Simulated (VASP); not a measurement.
# MgAl2C2 (P-3m1) in VASP: further runs

Runs on MgAl2C2. Level: LDA. Tasks: single point.

All numbers are computed with VASP 6.6.1; they aren't measurements. Logs are shortened: lines on timing, memory, paths and dates and some standing lists are left out, and cuts for length are marked.

## (1) The cell of the first run

The structure is trigonal, space group P-3m1 (No. 164). The conventional cell has a = 3.377 Å, b = 3.377 Å, c = 5.817 Å, α = 90.00°, β = 90.00°, γ = 120.00°. Within 3.4 Å of Mg (site symmetry -3m) lie 6 C at 2.51 Å and 6 Al at 2.82 Å and 6 Mg at 3.38 Å. Within 2.7 Å of Al (site symmetry 3m) lie 4 C at 2.00 to 2.20 Å and 3 Al at 2.61 Å. C (site symmetry 3m) has 4 Al at 2.00 to 2.20 Å and 3 Mg at 2.51 Å within 2.7 Å.

## (2) Single point, LDA

File INCAR:

```
PREC = Accurate
ENCUT = 520
EDIFF = 1E-6
ISMEAR = 0
SIGMA = 0.01
LREAL = F
LASPH = T
NELM = 60
ALGO = Normal
ISIF = 2
LWAVE = F
LCHARG = F
GGA = CA
NBANDS = 16
LUSENCCL = F
```

File KPOINTS:

```
regular mesh
0
Gamma
  3 3 2
```

File POSCAR:

```
MgAl2C2
1.0
    3.3770000000      0.0000000000      0.0000000000
   -1.6885000000      2.9245677886      0.0000000000
    0.0000000000      0.0000000000      5.8170000000
Mg Al C
1 2 2
Direct
    0.0000000000      0.0000000000      0.0000000000
    0.3333333333      0.6666666667      0.3502551940
    0.6666666667      0.3333333333      0.6497448060
    0.3333333333      0.6666666667      0.7282484986
    0.6666666667      0.3333333333      0.2717515014
```

Potentials or basis: VASP PAW LDA potentials, release 64 (Mg, Al, C).

On the command line:

```console
> cat potpaw_LDA.64/Mg/POTCAR potpaw_LDA.64/Al/POTCAR potpaw_LDA.64/C/POTCAR > POTCAR
> mpirun -np 1 vasp_std > vasp.out
```

OUTCAR:

```text
PREC = Accurate
   ENCUT = 520
   EDIFF = 1E-6
   ISMEAR = 0
   LREAL = F
   LASPH = T
   NELM = 60
   ISIF = 2
   GGA = CA

 ion  position               nearest neighbor table
   1  0.000  0.000  0.000-   4 2.51   5 2.51   5 2.51   4 2.51   5 2.51   4 2.51   2 2.82   3 2.82
                             2 2.82   3 2.82   3 2.82   2 2.82
   2  0.333  0.667  0.350-   5 2.00   5 2.00   5 2.00   4 2.20   3 2.61   3 2.61   3 2.61   1 2.82
                             1 2.82   1 2.82
   3  0.667  0.333  0.650-   4 2.00   4 2.00   4 2.00   5 2.20   2 2.61   2 2.61   2 2.61   1 2.82
                             1 2.82   1 2.82
   4  0.333  0.667  0.728-   3 2.00   3 2.00   3 2.00   2 2.20   1 2.51   1 2.51   1 2.51
   5  0.667  0.333  0.272-   2 2.00   2 2.00   2 2.00   3 2.20   1 2.51   1 2.51   1 2.51

  LATTYP: Found a hexagonal cell.
 ALAT       =     3.3770000000
 C/A-ratio  =     1.7225347942

  Lattice vectors:

 A1 = (   3.3770000000,   0.0000000000,   0.0000000000)
 A2 = (  -1.6885000000,   2.9245677886,   0.0000000000)
 A3 = (   0.0000000000,   0.0000000000,   5.8170000000)

Analysis of symmetry for initial positions (statically):
=====================================================================
 Subroutine PRICEL returns:
 Original cell was already a primitive cell.

 Routine SETGRP: Setting up the symmetry group for a
 hexagonal supercell.

 Subroutine GETGRP returns: Found 12 space group operations
 (whereof 12 operations were pure point group operations)
 out of a pool of 24 trial point group operations.

The static configuration has the point symmetry D_3d.

Analysis of symmetry for dynamics (positions and initial velocities):
=====================================================================
 Subroutine PRICEL returns:
 Original cell was already a primitive cell.

 Routine SETGRP: Setting up the symmetry group for a
 hexagonal supercell.

 Subroutine GETGRP returns: Found 12 space group operations
 (whereof 12 operations were pure point group operations)
 out of a pool of 24 trial point group operations.

The dynamic configuration has the point symmetry D_3d.

 Subroutine INISYM returns: Found 12 space group operations
 (whereof 12 operations are pure point group operations),
 and found     1 'primitive' translations

----------------------------------------------------------------------------------------

                                     Primitive cell

  volume of cell :      57.4502

  direct lattice vectors                    reciprocal lattice vectors
     3.377000000  0.000000000  0.000000000     0.296120817  0.170965434 -0.000000000
    -1.688500000  2.924567789  0.000000000     0.000000000  0.341930867  0.000000000
     0.000000000  0.000000000  5.817000000     0.000000000 -0.000000000  0.171909919

  length of vectors
     3.377000000  3.377000000  5.817000000     0.341930867  0.341930867  0.171909919

  position of ions in fractional coordinates (direct lattice)
     0.000000000  0.000000000  0.000000000
     0.333333333  0.666666667  0.350255194
     0.666666667  0.333333333  0.649744806
     0.333333333  0.666666667  0.728248499
     0.666666667  0.333333333  0.271751501

  ion indices of the primitive-cell ions
   primitive index   ion index
                 1           1
                 2           2
                 3           3
                 4           4
                 5           5

----------------------------------------------------------------------------------------

 KPOINTS: regular mesh

Automatic generation of k-mesh.
 Grid dimensions read from file:
 generate k-points for:    3    3    2

 Generating k-lattice:

  Cartesian coordinates                     Fractional coordinates (reciprocal lattice)
     0.098706939  0.056988478 -0.000000000     0.333333333  0.000000000  0.000000000
     0.000000000  0.113976956  0.000000000     0.000000000  0.333333333  0.000000000
     0.000000000 -0.000000000  0.085954960     0.000000000  0.000000000  0.500000000

  Length of vectors
     0.113976956  0.113976956  0.085954960

  Shift w.r.t. Gamma in fractional coordinates (k-lattice)
     0.000000000  0.000000000  0.000000000

 Subroutine IBZKPT returns following result:
 ===========================================

 Found      6 irreducible k-points:

 Following reciprocal coordinates:
            Coordinates               Weight
  0.000000  0.000000  0.000000      1.000000
  0.333333  0.000000  0.000000      6.000000
  0.333333  0.333333  0.000000      2.000000
  0.000000  0.000000  0.500000      1.000000
  0.333333  0.000000  0.500000      6.000000
  0.333333  0.333333  0.500000      2.000000
   k-points           NKPTS =      6   k-points in BZ     NKDIM =      6   number of bands    NBANDS=     16
   number of dos      NEDOS =    301   number of ions     NIONS =      5
   total plane-waves  NPLWV =  37632
   dimension x,y,z NGX =    28 NGY =   28 NGZ =   48
   dimension x,y,z NGXF=    56 NGYF=   56 NGZF=   96
   ions per type =               1   2   2
   NGX,Y,Z   is equivalent  to a cutoff of  13.78, 13.78, 13.72 a.u.
   NGXF,Y,Z  is equivalent  to a cutoff of  27.57, 27.57, 27.44 a.u.
 SYSTEM =  unknown system
   PREC   = accura    normal or accurate (medium, high low for compatibility)
   ISTART =      0    job   : 0-new  1-cont  2-samecut
   ICHARG =      2    charge: 1-file 2-atom 10-const
   ISPIN  =      1    spin polarized calculation?
   LNONCOLLINEAR =      F non collinear calculations
   LSORBIT =      F    spin-orbit coupling
   LASPH  =      T    aspherical Exc in radial PAW
   ENCUT  =  520.0 eV  38.22 Ry    6.18 a.u.   6.28  6.28 10.82*2*pi/ulx,y,z
   NELM   =     60;   NELMIN=  2; NELMDL= -5     # of ELM steps
   EDIFF  = 0.1E-05   stopping-criterion for ELM
   LREAL  =      F    real-space projection
   EDIFFG = 0.1E-04   stopping-criterion for IOM
   NSW    =      0    number of steps for IOM
   IBRION =     -1    ionic relax: 0-MD 1-quasi-New 2-CG
   NFREE  =      0    steps in history (QN), initial steepest desc. (CG)
   ISIF   =      2    stress and relaxation
   ISYM   =      2    0-nonsym 1-usesym 2-fastsym
   POTIM  = 0.5000    time-step for ionic-motion
   TEBEG  =    0.0;   TEEND  =   0.0 temperature during run
   PSTRESS=    0.0 pullay stress
   NELECT =      16.0000    total number of electrons
   NUPDOWN=      -1.0000    fix difference up-down
   EMIN   =  10.00;   EMAX   =-10.00  energy-range for DOS
   EFERMI =   0.00;   METHOD = LEGACY
   ISMEAR =     0;   SIGMA  =   0.01  broadening in eV -4-tet -1-fermi 0-gaus
   EFERMI_NEDOS =   21; number of points for ismear=-14 and -15
   IALGO  =     38    algorithm
   IMIX   =      4    mixing-type and parameters
     AMIX     =   0.40;   BMIX     =  1.00
     AMIX_MAG =   1.60;   BMIX_MAG =  1.00
  volume/ion in A,a.u.               =      11.49        77.54
  Fermi-wavevector in a.u.,A,eV,Ry     =   1.069098  2.020302 15.551061  1.142971
  Thomas-Fermi vector in A             =   2.204767
   LORBIT       =      0    0 simple, 1 ext, 2 COOP (PROOUT), +10 PAW based schemes
   GGA     = CA    functional components
   LHFCALC =     F    Hartree Fock is set to
   AEXX    =    0.0000 exact exchange contribution
   IVDW    =     0    specifies the selected vdW correction
   LEPSILON=     F    determine dielectric tensor
   LRPA    =     F    only Hartree local field effects (RPA)
 non-spin polarized calculation
 Gauss-broadening in eV      SIGMA  =   0.01
  energy-cutoff  :      520.00
  volume of cell :       57.45
 maximum number of plane-waves:      1581
 NGX is ok and might be reduce to    28
   NGX = 13   NGY = 13   NGZ = 21

 number of electron      16.0000000 magnetization

 Free energy of the ion-electron system (eV)
  ---------------------------------------------------
  ext. energy  EPLUGINS =         0.00000000
  ---------------------------------------------------
  free energy    TOTEN  =       -30.69872397 eV

  energy without entropy =      -30.69872397  energy(sigma->0) =      -30.69872397

 E-fermi :   6.4542     XC(G=0): -10.9480

 val. band max:        6.4073976293   @ k =   0.0000   0.0000   0.0000
 cond. band min:       8.8526295384   @ k =   0.3333   0.3333   0.0000
 fundamental gap:      2.4452319091
 Fermi energy:         6.4541996890

 k-point     1 :       0.0000    0.0000    0.0000
  band No.  band energies     occupation
      1      -6.6009      2.00000
      2      -4.0157      2.00000
      3       0.0714      2.00000
      4       5.5190      2.00000
      5       5.5190      2.00000
      6       6.3105      2.00000
[... 8 lines left out ...]
     15      14.4488      0.00000
     16      15.5097      0.00000

 k-point     2 :       0.3333    0.0000    0.0000
  band No.  band energies     occupation
      1      -5.1347      2.00000
      2      -3.1044      2.00000
      3       1.1974      2.00000
      4       1.6567      2.00000
      5       2.7720      2.00000
      6       4.3002      2.00000
[... 8 lines left out ...]
     15      15.4692      0.00000
     16      16.7163      0.00000

 k-point     3 :       0.3333    0.3333    0.0000
  band No.  band energies     occupation
      1      -3.2692      2.00000
      2      -3.2692      2.00000
      3       0.9623      2.00000
      4       1.7975      2.00000
      5       1.7975      2.00000
      6       3.2270      2.00000
[... 8 lines left out ...]
     15      15.4328      0.00000
     16      17.1573      0.00000

 k-point     4 :       0.0000    0.0000    0.5000
  band No.  band energies     occupation
      1      -6.2615      2.00000
      2      -4.8709      2.00000
      3       2.4854      2.00000
      4       3.2400      2.00000
      5       5.6832      2.00000
      6       5.6832      2.00000
[... 8 lines left out ...]
     15      13.7851      0.00000
     16      14.1893      0.00000

 k-point     5 :       0.3333    0.0000    0.5000
  band No.  band energies     occupation
      1      -4.8512      2.00000
      2      -3.6536      2.00000
      3       0.9924      2.00000
      4       2.0240      2.00000
      5       3.9069      2.00000
      6       4.5051      2.00000
[... 8 lines left out ...]
     15      15.9665      0.00000
     16      16.0195      0.00000

 k-point     6 :       0.3333    0.3333    0.5000
  band No.  band energies     occupation
      1      -3.2015      2.00000
      2      -3.2015      2.00000
      3       1.0735      2.00000
      4       1.0735      2.00000
      5       1.3405      2.00000
      6       2.4572      2.00000
[... 8 lines left out ...]
     15      15.6011      0.00000
     16      16.2679      0.00000

------------------------ aborting loop because EDIFF is reached ----------------------------------------

  FORCE on cell =-STRESS in cart. coord.  units (eV):
  Direction    XX          YY          ZZ          XY          YZ          ZX
  --------------------------------------------------------------------------------------
  -------------------------------------------------------------------------------------
  Total       -1.4313494     -1.4313494     -2.7061289     -0.0000000     -0.0000000      0.0000000
  in kB      -39.9176002    -39.9176002    -75.4687663     -0.0000000     -0.0000000      0.0000000
  external PRESSURE =     -51.7679889 kB  Pullay stress =       0.0000000 kB

 VOLUME and BASIS-vectors are now :
 -----------------------------------------------------------------------------
  energy-cutoff  :      520.00
  volume of cell :       57.45
      direct lattice vectors                 reciprocal lattice vectors
     3.377000000  0.000000000  0.000000000     0.296120817  0.170965434 -0.000000000
    -1.688500000  2.924567789  0.000000000     0.000000000  0.341930867  0.000000000
     0.000000000  0.000000000  5.817000000     0.000000000 -0.000000000  0.171909919

 POSITION                                       TOTAL-FORCE (eV/Angst)
 -----------------------------------------------------------------------------------
      0.00000      0.00000      0.00000         0.000000      0.000000      0.000000
     -0.00000      1.94971      2.03743         0.000000      0.000000     -0.003543
      1.68850      0.97486      3.77957        -0.000000     -0.000000      0.003543
     -0.00000      1.94971      4.23622         0.000000      0.000000     -0.186994
      1.68850      0.97486      1.58078         0.000000      0.000000      0.186994
 -----------------------------------------------------------------------------------
    total drift:                               -0.000000      0.000000      0.000000

  FREE ENERGIE OF THE ION-ELECTRON SYSTEM (eV)
  ---------------------------------------------------
  free  energy   TOTEN  =       -30.6987239709 eV

  energy  without entropy=      -30.6987239709  energy(sigma->0) =      -30.69872397
```

Run time: 8.4 s. Hardware: 1 × NVIDIA H100 80GB with 1 thread of Intel Xeon Platinum 8481C at 2.70GHz (Sapphire Rapids), shared host; peak memory 1.2 GiB.

What came out:

| Item | Value |
| --- | --- |
| Free energy | -30.6987 eV |
| Pressure | -5.2 GPa |
| Largest force | 0.187 eV/Å |
| Band gap on the k mesh | 2.45 eV (least direct gap 3.41 eV) |

Forces on the atoms (eV/Å):
```
Mg   0.000  0.000  0.000
Al   0.000  0.000 -0.004
Al   0.000  0.000  0.004
C    0.000  0.000 -0.187
C    0.000  0.000  0.187
```

Stress tensor (GPa, compression positive):
```
-3.99  0.00  0.00
 0.00 -3.99  0.00
 0.00  0.00 -7.55
```

Caveat: the k points lie up to 0.72 Å⁻¹ apart, far too coarse for converged energies, pressures or gaps. LDA gaps usually lie below the measured ones, often by a third to a half.

## (3) Single point, LDA

This run uses another cell than the first one, of 12.06 Å³/atom.

INCAR is that of step 2.

File KPOINTS:

```
regular mesh
0
Gamma
  4 4 2
```

POSCAR, as its differences from that of step 2:

```diff
@@ -2,5 +2,5 @@
 1.0
-    3.3770000000      0.0000000000      0.0000000000
-   -1.6885000000      2.9245677886      0.0000000000
-    0.0000000000      0.0000000000      5.8170000000
+    3.4323704970      0.0000000000      0.0000000000
+   -1.7161852485      2.9725200456      0.0000000000
+    0.0000000000      0.0000000000      5.9123776076
 Mg Al C
```

Potentials or basis: VASP PAW LDA potentials, release 64 (Mg, Al, C).

On the command line:

```console
> cat potpaw_LDA.64/Mg/POTCAR potpaw_LDA.64/Al/POTCAR potpaw_LDA.64/C/POTCAR > POTCAR
> mpirun -np 1 vasp_std > vasp.out
```

Run time: 5.4 s. Hardware: 1 × NVIDIA H100 80GB with 1 thread of Intel Xeon Platinum 8481C at 2.70GHz (Sapphire Rapids), shared host; peak memory 1.1 GiB.

The run converged. Its results:

| Quantity | Value |
| --- | --- |
| Free energy | -30.8330 eV |
| Pressure | -11.3 GPa |
| Largest force | 0.259 eV/Å |
| Band gap on the k mesh | 1.96 eV (least direct gap 2.94 eV) |

Forces in eV/Å, atoms in the order of the input:
```
Mg   0.000  0.000  0.000
Al   0.000  0.000  0.006
Al   0.000  0.000 -0.006
C    0.000  0.000 -0.259
C    0.000  0.000  0.259
```

Stress tensor (GPa, compression positive):
```
-11.56   0.00   0.00
  0.00 -11.56   0.00
  0.00   0.00 -10.89
```

Levels at points of the mesh, in eV from the valence-band top:
```
           k point  band 5  band 6  band 7  band 8  band 9  band 10  band 11  band 12
(0.00, 0.00, 0.00)   -0.87   -0.08    0.00    0.00    3.08     4.36     6.53     6.53
(0.50, 0.00, 0.00)   -3.36   -2.32   -1.90   -0.83    2.11     4.23     4.48     6.59
(0.00, 0.00, 0.50)   -0.71   -0.71   -0.18   -0.18    4.24     5.06     6.21     6.52
(0.50, 0.00, 0.50)   -2.11   -1.66   -1.31   -1.17    1.96     3.45     3.94     4.50
```

Caveat: the k points lie up to 0.53 Å⁻¹ apart, so energies, pressures and gaps hold an error of the mesh.
